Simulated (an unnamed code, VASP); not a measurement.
# YSb in two plane-wave programs, part 2 of 2

One calculation is typed for both programs; each brings its own data sets and cutoff. How far apart do they land? The cell is taken from a series of VASP runs on this material, whose earlier steps may have relaxed, scaled or displaced it; both programs get it as it stands.

VASP 6.6.1 and the unnamed code.

So far. Step 3 (VASP: band structure, LDA): The run ends at a pressure of 0.12 GPa.

## Step 5: VASP: band structure, LDA, spin-orbit coupling

Level of this step: LDA, spin-orbit coupling; plane waves and PAW (Sb, Y_sv) (VASP).

A single point gives forces, pressure and levels at one fixed geometry, so differences don't come from the geometry; what else differs is listed under the comparison. The cell compared in this pair holds 58.56 Å³, against 55.71 Å³ for the pair before.

Contents of INCAR:

```
SYSTEM = YSb
PREC = Accurate
ENCUT = 350
EDIFF = 1E-06
NELM = 100
ISMEAR = 0
SIGMA = 0.03
LREAL = .FALSE.
ALGO = Normal
GGA = CA
LNONCOLLINEAR = .TRUE.
MAGMOM = 0 0 0 0 0 0
NBANDS = 28
GGA_COMPAT = .FALSE.
LASPH = .TRUE.
LSORBIT = .TRUE.
LMAXMIX = 4
LORBIT = 11
LWAVE = .FALSE.
LCHARG = .FALSE.
KPAR = 4
```

Contents of POSCAR:

```
YSb
1.0
    0.0000000000      3.0822500000      3.0822500000
    3.0822500000      0.0000000000      3.0822500000
    3.0822500000      3.0822500000      0.0000000000
Sb Y
1 1
Direct
    0.0000000000      0.0000000000      0.0000000000
    0.5000000000      0.5000000000      0.5000000000
```

Contents of KPOINTS:

```
Automatic mesh
0
Gamma
6 6 6
0 0 0
```

Contents of KPOINTS_OPT:

```
Line mode
10
Line-mode
Reciprocal
  0.00000000   0.00000000   0.00000000 GAMMA
  0.50000000   0.00000000   0.50000000 X

  0.50000000   0.00000000   0.50000000 X
  0.50000000   0.25000000   0.75000000 W

  0.50000000   0.25000000   0.75000000 W
  0.37500000   0.37500000   0.75000000 K

  0.37500000   0.37500000   0.75000000 K
  0.00000000   0.00000000   0.00000000 GAMMA

  0.00000000   0.00000000   0.00000000 GAMMA
  0.50000000   0.50000000   0.50000000 L

  0.50000000   0.50000000   0.50000000 L
  0.62500000   0.25000000   0.62500000 U

  0.62500000   0.25000000   0.62500000 U
  0.50000000   0.25000000   0.75000000 W

  0.50000000   0.25000000   0.75000000 W
  0.50000000   0.50000000   0.50000000 L

  0.50000000   0.50000000   0.50000000 L
  0.37500000   0.37500000   0.75000000 K

  0.62500000   0.25000000   0.62500000 U
  0.50000000   0.00000000   0.50000000 X
```

PAW data sets: Sb and Y_sv (LDA family, release 64).

The run is started by

```console
> mpirun -np 4 vasp_ncl
```

Numbers of over 12 decimals in the logs are rounded to 6 here.

Log:

```text
[... set-up lines as in an earlier step ...]
 entering main loop
       N       E                     dE             d eps       ncg     rms          rms(c)
DAV:   1     0.642107464842E+02    0.64211E+02   -0.53863E+03   904   0.745E+02
DAV:   2    -0.896557648232E+01   -0.73176E+02   -0.68799E+02  1068   0.213E+02
DAV:   3    -0.147864115649E+02   -0.58208E+01   -0.57206E+01  1492   0.422E+01
DAV:   4    -0.151651237965E+02   -0.37871E+00   -0.37539E+00  1224   0.100E+01
[...]
DAV:  12    -0.143176371958E+02   -0.12046E-05   -0.76679E-05  1168   0.528E-02    0.149E-02
DAV:  13    -0.143176359521E+02    0.12437E-05   -0.60091E-06   968   0.182E-02    0.840E-03
DAV:  14    -0.143176361154E+02   -0.16332E-06   -0.15899E-06   916   0.948E-03
   1 F= -.14317636E+02 E0= -.14317629E+02  d E =-.132662E-04  mag=     0.0000     0.0000     0.0000
 Start KPOINTS_OPT (optional k-point list driver)
k-point batch [1-16\100]
       N       E                     dE             ncg
DAV:   1    -0.147517116609E+04   -0.60825E+04      912
DAV:   2    -0.255350984305E+04   -0.10783E+04     1132
DAV:   3    -0.264304866433E+04   -0.89539E+02     1388
DAV:   4    -0.264875867228E+04   -0.57100E+01     1196
DAV:   5    -0.264890408896E+04   -0.14542E+00     1176
DAV:   6    -0.264890535257E+04   -0.12636E-02     1116
DAV:   7    -0.264890538166E+04   -0.29086E-04     1212
DAV:   8    -0.264890538190E+04   -0.24564E-06      788
[...]
k-point batch [97-100\100]
       N       E                     dE             ncg
DAV:   2     0.432712107503E+04   -0.26188E+03      300
DAV:   3     0.430627509150E+04   -0.20846E+02      340
DAV:   4     0.430535026725E+04   -0.92482E+00      304
DAV:   5     0.430533132454E+04   -0.18943E-01      288
DAV:   6     0.430533120860E+04   -0.11593E-03      280
DAV:   7     0.430533120259E+04   -0.60117E-05      304
DAV:   8     0.430533120255E+04   -0.44651E-07      208
```

From OUTCAR (step 5):

```text
  Total       -1.1754971     -1.1754971     -1.1754971      0.0000000     -0.0000000     -0.0000000
  in kB      -32.1587071    -32.1587071    -32.1587071      0.0000000     -0.0000000     -0.0000000
  external PRESSURE =     -32.1587071 kB  Pullay stress =       0.0000000 kB

 POSITION                                       TOTAL-FORCE (eV/Angst)
 -----------------------------------------------------------------------------------
      0.00000      0.00000      0.00000        -0.000000     -0.000000     -0.000000
      3.08225      3.08225      3.08225         0.000000      0.000000      0.000000
 -----------------------------------------------------------------------------------
    total drift:                                0.000000      0.000000      0.000000

  FREE ENERGIE OF THE ION-ELECTRON SYSTEM (eV)
  ---------------------------------------------------
  free  energy   TOTEN  =       -14.3176361154 eV

  energy  without entropy=      -14.3176228492  energy(sigma->0) =      -14.31762948

 magnetization (x)
# of ion       s       p       d       f       tot
--------------------------------------------------
    1        0.000   0.000   0.000   0.000   0.000
    2       -0.000  -0.000   0.000   0.000  -0.000
--------------------------------------------------
tot         -0.000  -0.000   0.000   0.000  -0.000

 magnetization (y)
# of ion       s       p       d       f       tot
--------------------------------------------------
    1        0.000   0.000   0.000   0.000   0.000
    2        0.000   0.000   0.000  -0.000   0.000
--------------------------------------------------
tot          0.000   0.000   0.000  -0.000   0.000

 magnetization (z)
# of ion       s       p       d       f       tot
--------------------------------------------------
    1       -0.000  -0.000  -0.000   0.000  -0.000
    2        0.000  -0.000   0.000  -0.000   0.000
--------------------------------------------------
tot          0.000  -0.000  -0.000  -0.000  -0.000

[... 3 further parts left out ...]
[key lines of the parts left out:]
E-fermi :   4.9387
```

The run ends at a pressure of -3.22 GPa.

## Step 6: unnamed code: band structure, LDA, spin-orbit coupling

The same cell, functional (in two slightly different forms), mesh and smearing now go to the unnamed code, which takes its cutoff from its data sets.

The cell is taken from a series of VASP runs on this material, whose earlier steps may have relaxed, scaled or displaced it; both programs get it as it stands.

Contents of input.yaml:

```yaml
crystal:
  lattice:
    - [0.0, 3.08225, 3.08225]
    - [3.08225, 0.0, 3.08225]
    - [3.08225, 3.08225, 0.0]
  atoms:
    - { symbol: Sb, position: [0.0, 0.0, 0.0] }
    - { symbol: "Y", position: [0.5, 0.5, 0.5] }
hamiltonian:
  xc: lda
  pseudopotentials: { kind: paw_fr }
magnetization:
  noncollinear: true
  spin_orbit: true
kpoints:
  mp_grid: { grid: [6, 6, 6] }
  band_path:
    path:
      - [0.0, 0.0, 0.0]
      - [0.16667, 0.0, 0.16667]
      - [0.33333, 0.0, 0.33333]
      - [0.5, 0.0, 0.5]
      - [0.5, 0.08333, 0.58333]
      - [0.5, 0.19444, 0.69444]
      - [0.5, 0.25, 0.75]
      - [0.45833, 0.29167, 0.75]
      - [0.40278, 0.34722, 0.75]
      - [0.375, 0.375, 0.75]
      - [0.20833, 0.20833, 0.41667]
      - [0.08333, 0.08333, 0.16667]
      - [0.0, 0.0, 0.0]
      - [0.22222, 0.22222, 0.22222]
      - [0.38889, 0.38889, 0.38889]
      - [0.51389, 0.47222, 0.51389]
      - [0.55556, 0.38889, 0.55556]
      - [0.61111, 0.27778, 0.61111]
      - [0.61111, 0.25, 0.63889]
      - [0.56944, 0.25, 0.68056]
      - [0.51389, 0.25, 0.73611]
      - [0.5, 0.27778, 0.72222]
      - [0.5, 0.38889, 0.61111]
      - [0.5, 0.47222, 0.52778]
      - [0.48611, 0.48611, 0.52778]
      - [0.43056, 0.43056, 0.63889]
      - [0.38889, 0.38889, 0.72222]
      - [0.59722, 0.19444, 0.59722]
      - [0.55556, 0.11111, 0.55556]
      - [0.5, 0.0, 0.5]
    npoints: 1
scf:
  occupations: { method: gaussian, width: 0.03 }
  n_extra_bands: 14
output:
  forces: true
  stress: true
  eigenvalues: true
```

The run is started by

```console
> dft run input.yaml --threads 2 --pin off --max-ram 4608MiB --backend cpu --events-out ev --progress --plain --runs-dir out
```

Log:

```text
[...]
non-collinear run that drives no moment, with spin-orbit: no starting moment large enough to seed its density (crystal.atoms[].spin), no starting occupations that ask for one, no magnetisation constraint and no magnetic field, so the semilocal B_xc is pinned to zero
Crystal: 2 atoms, lattice volume = 58.564 Å³
Basis set: ecut = 420 eV, 1139 PW (Γ)
[...]
k-point 1: bands = [... 22 lower, 9.2987, 9.2987, 9.5539, 9.5539, 11.3351, 11.3351, 11.3467, 11.3467, ... 10 higher]
  k-point 2: bands = [... 22 lower, 8.2862, 8.2862, 8.5609, 8.5609, 11.9824, 11.9824, 12.1485, 12.1485, ... 10 higher]
  k-point 15: bands = [... 22 lower, 7.8051, 7.8051, 8.0658, 8.0658, 11.2317, 11.2317, 12.6372, 12.6372, ... 10 higher]
[key lines of the parts left out:]
SCF converged after 7 iterations
Magnetization: |M| = 0.0000 μB,  M = (+0.0000, +0.0000, +0.0000) μB
Free energy (F): -10086.849677 eV
Fermi energy:    9.766271 eV
P = ⅓ Tr σ = -3.3772 GPa (-33.772 kbar)
```

Elapsed: 5.2 s, on 2 threads of Intel Xeon Platinum 8375C at 2.90GHz (Ice Lake), shared host; peak memory 0.55 GiB.

## Step 7: Side by side

What differs besides the data sets and the points named for the pairs above, as far as they apply: spin-orbit coupling enters by fully relativistic files in the unnamed code and inside the spheres in VASP; the data sets hold 26 valence electrons in the unnamed code (fully relativistic PAW (standard-fr) files) and 16 in VASP. Total energies have different zeros and are not compared.

The two programs side by side:

| quantity | unnamed code | VASP | difference |
| --- | --- | --- | --- |
| pressure (GPa) | -3.38 | -3.22 | -0.16 |

Levels from 3 eV below to 2 eV above the Fermi level differ by 14 meV r.m.s. and 53 meV at most; each VASP level is matched to the nearest of the unnamed code, which flatters the figure a little.

## Step 8: VASP: band structure, r2SCAN, spin-orbit coupling

A single point gives forces, pressure and levels at one fixed geometry, so differences don't come from the geometry; what else differs is listed under the comparison.

INCAR: that of step 5 with these lines changed.

```diff
@@ -9,3 +9,4 @@
 ALGO = Normal
-GGA = CA
+METAGGA = R2SCAN
+LASPH = .TRUE.
 LNONCOLLINEAR = .TRUE.
@@ -14,3 +15,2 @@
 GGA_COMPAT = .FALSE.
-LASPH = .TRUE.
 LSORBIT = .TRUE.
```

POSCAR is that of step 5.

KPOINTS is that of step 5.

KPOINTS_OPT is that of step 5.

The projector-augmented-wave data sets are Sb and Y_sv (PBE family, release 64).

The run is started by

```console
> mpirun -np 4 vasp_ncl
```

Log:

```text
[banner, memory and clock lines left out]
running    4 mpi-ranks, on    1 nodes
[...]
|                                                                             |
|               ----> ADVICE to this user running VASP <----                  |
|                                                                             |
|     You enforced a specific xc type in the INCAR file but a different       |
|     [... a line on the potential file left out ...]
|     I HOPE YOU KNOW WHAT YOU ARE DOING!                                     |
|                                                                             |

 LDA part: xc-table for (None), standard interpolation
 POSCAR, INCAR and KPOINTS ok, starting setup
[...]
entering main loop
       N       E                     dE             d eps       ncg     rms          rms(c)
DAV:   1     0.271509548716E+02    0.27151E+02   -0.56205E+03   904   0.772E+02
DAV:   2    -0.460266626915E+02   -0.73178E+02   -0.68750E+02  1052   0.219E+02
[...]
DAV:  13    -0.488857591743E+02   -0.55427E-06   -0.79160E-06  1160   0.188E-02
   1 F= -.48885759E+02 E0= -.48885758E+02  d E =-.189693E-05  mag=    -0.0000     0.0000    -0.0000
 Start KPOINTS_OPT (optional k-point list driver)
k-point batch [1-16\100]
       N       E                     dE             ncg
DAV:   1    -0.158689897417E+04   -0.61942E+04      912
DAV:   2    -0.269532135872E+04   -0.11084E+04     1124
DAV:   3    -0.278662078780E+04   -0.91299E+02     1368
DAV:   4    -0.279306734571E+04   -0.64466E+01     1228
DAV:   5    -0.279323830449E+04   -0.17096E+00     1184
DAV:   6    -0.279323977727E+04   -0.14728E-02     1144
DAV:   7    -0.279323980598E+04   -0.28707E-04     1212
DAV:   8    -0.279323980628E+04   -0.29989E-06      784
[...]
k-point batch [97-100\100]
       N       E                     dE             ncg
DAV:   1     0.456091552759E+04   -0.20460E+04      240
DAV:   2     0.429079300716E+04   -0.27012E+03      292
DAV:   3     0.426939995584E+04   -0.21393E+02      340
DAV:   4     0.426842178050E+04   -0.97818E+00      304
DAV:   5     0.426840310111E+04   -0.18679E-01      304
DAV:   6     0.426840299641E+04   -0.10471E-03      272
DAV:   7     0.426840299111E+04   -0.52973E-05      304
DAV:   8     0.426840299107E+04   -0.37478E-07      208
```

Parts of OUTCAR (step 8):

```text
  Total        0.5591689      0.5591689      0.5591689     -0.0000000     -0.0000000      0.0000000
  in kB       15.2974841     15.2974841     15.2974841     -0.0000000     -0.0000000      0.0000000
  external PRESSURE =      15.2974841 kB  Pullay stress =       0.0000000 kB

 POSITION                                       TOTAL-FORCE (eV/Angst)
 -----------------------------------------------------------------------------------
      0.00000      0.00000      0.00000         0.000000      0.000000     -0.000000
      3.08225      3.08225      3.08225        -0.000000     -0.000000      0.000000
 -----------------------------------------------------------------------------------
    total drift:                                0.000000      0.000000      0.000000

  FREE ENERGIE OF THE ION-ELECTRON SYSTEM (eV)
  ---------------------------------------------------
  free  energy   TOTEN  =       -48.8857591743 eV

  energy  without entropy=      -48.8857572774  energy(sigma->0) =      -48.88575823

 magnetization (x)
# of ion       s       p       d       f       tot
--------------------------------------------------
    1        0.000   0.000   0.000   0.000   0.000
    2        0.000   0.000   0.000  -0.000   0.000
--------------------------------------------------
tot          0.000   0.000   0.000  -0.000   0.000

 magnetization (y)
# of ion       s       p       d       f       tot
--------------------------------------------------
    1        0.000   0.000  -0.000   0.000  -0.000
    2       -0.000  -0.000   0.000   0.000  -0.000
--------------------------------------------------
tot         -0.000  -0.000  -0.000   0.000  -0.000

 magnetization (z)
# of ion       s       p       d       f       tot
--------------------------------------------------
    1       -0.000   0.000  -0.000   0.000  -0.000
    2        0.000   0.000  -0.000   0.000  -0.000
--------------------------------------------------
tot         -0.000   0.000  -0.000   0.000  -0.000

[... 2 parts as in an earlier step ...]

[... 1 further part left out ...]
[key lines of the parts left out:]
E-fermi :   5.1732
```

The run ends at a pressure of 1.53 GPa.

## Step 9: unnamed code: band structure, r2SCAN, spin-orbit coupling

The same cell, functional, mesh and smearing now go to the unnamed code, which takes its cutoff from its data sets.

The cell is taken from a series of VASP runs on this material, whose earlier steps may have relaxed, scaled or displaced it; both programs get it as it stands.

input.yaml: that of step 6 with these lines changed.

```diff
@@ -9,3 +9,3 @@
 hamiltonian:
-  xc: lda
+  xc: r2scan
   pseudopotentials: { kind: paw_fr }
```

The run is started by

```console
> dft run input.yaml --threads 2 --pin off --max-ram 4608MiB --backend cpu --events-out ev --progress --plain --runs-dir out
```

Log:

```text
[...]
Crystal: 2 atoms, lattice volume = 58.564 Å³
Basis set: ecut = 500 eV, 1459 PW (Γ), exchange–correlation on 128×128×128 points (64 copies of the dense FFT grid, shifted against one another)
Bands: 40, of which v1, the nominal top of the filled ones, is band 26 counted from 1 (25 counted from 0)
[...]
k-point 1: bands = [... 22 lower, 9.5113, 9.5113, 9.7561, 9.7561, 11.8819, 11.8819, 11.8845, 11.8845, ... 10 higher]
  k-point 2: bands = [... 22 lower, 8.4455, 8.4455, 8.7115, 8.7115, 12.6394, 12.6394, 12.7461, 12.7461, ... 10 higher]
  k-point 15: bands = [... 22 lower, 7.9519, 7.9519, 8.2137, 8.2137, 11.7279, 11.7279, 13.2359, 13.2359, ... 10 higher]
[key lines of the parts left out:]
SCF converged after 7 iterations
Magnetization: |M| = 0.0000 μB,  M = (+0.0000, +0.0000, +0.0000) μB
Free energy (F): -10346.187955 eV
Fermi energy:    10.128029 eV
P = ⅓ Tr σ = 1.4810 GPa (14.810 kbar)
```

Elapsed: 11 s, on 2 threads; peak memory 0.69 GiB.

## Step 10: Comparison

What differs besides the data sets and the points named for the pairs above, as far as they apply: VASP keeps PBE cores, the unnamed code makes them for the functional; the cutoff is 500 eV in the unnamed code and 350 eV in VASP. Total energies have different zeros and are not compared.

Compared:

| quantity | unnamed code | VASP | difference |
| --- | --- | --- | --- |
| pressure (GPa) | 1.48 | 1.53 | -0.05 |

Levels from 3 eV below to 2 eV above the Fermi level differ by 7 meV r.m.s. and 32 meV at most; each VASP level is matched to the nearest of the unnamed code, which flatters the figure a little. The unnamed code's pressure holds a Pulay correction of 0.03 GPa; VASP's holds none.

## Step 11: Summary of results

```yaml
r_m_s_difference_of_levels_near_the_fermi_level_band_structure_lda: 9.4 meV
r_m_s_difference_of_levels_near_the_fermi_level_band_structure_lda_spin_orbit_coupling: 14 meV
r_m_s_difference_of_levels_near_the_fermi_level_band_structure_r2scan_spin_orbit_coupling: 7.5 meV
```

The r.m.s. difference of levels near the Fermi level is 14 meV (band structure, LDA, spin-orbit coupling), within the 80 meV picked in this series as the mark of a large difference. Such differences can come from data sets, numerical settings and the points named under the comparisons, not from the functional's error against experiment.

[Lines on the potential files, build, host, timing and source positions are cut from VASP's logs without a mark.]

[Logs are printed without paths, hosts, clocks, repeated set-up lines and the standing remarks that a program may print on its own settings, such as how far it seeks lower states.]

[Hosts, paths, dates, database ids (printed as entryN), source tags and the programs' standing remarks are cut or masked in the printed files.]
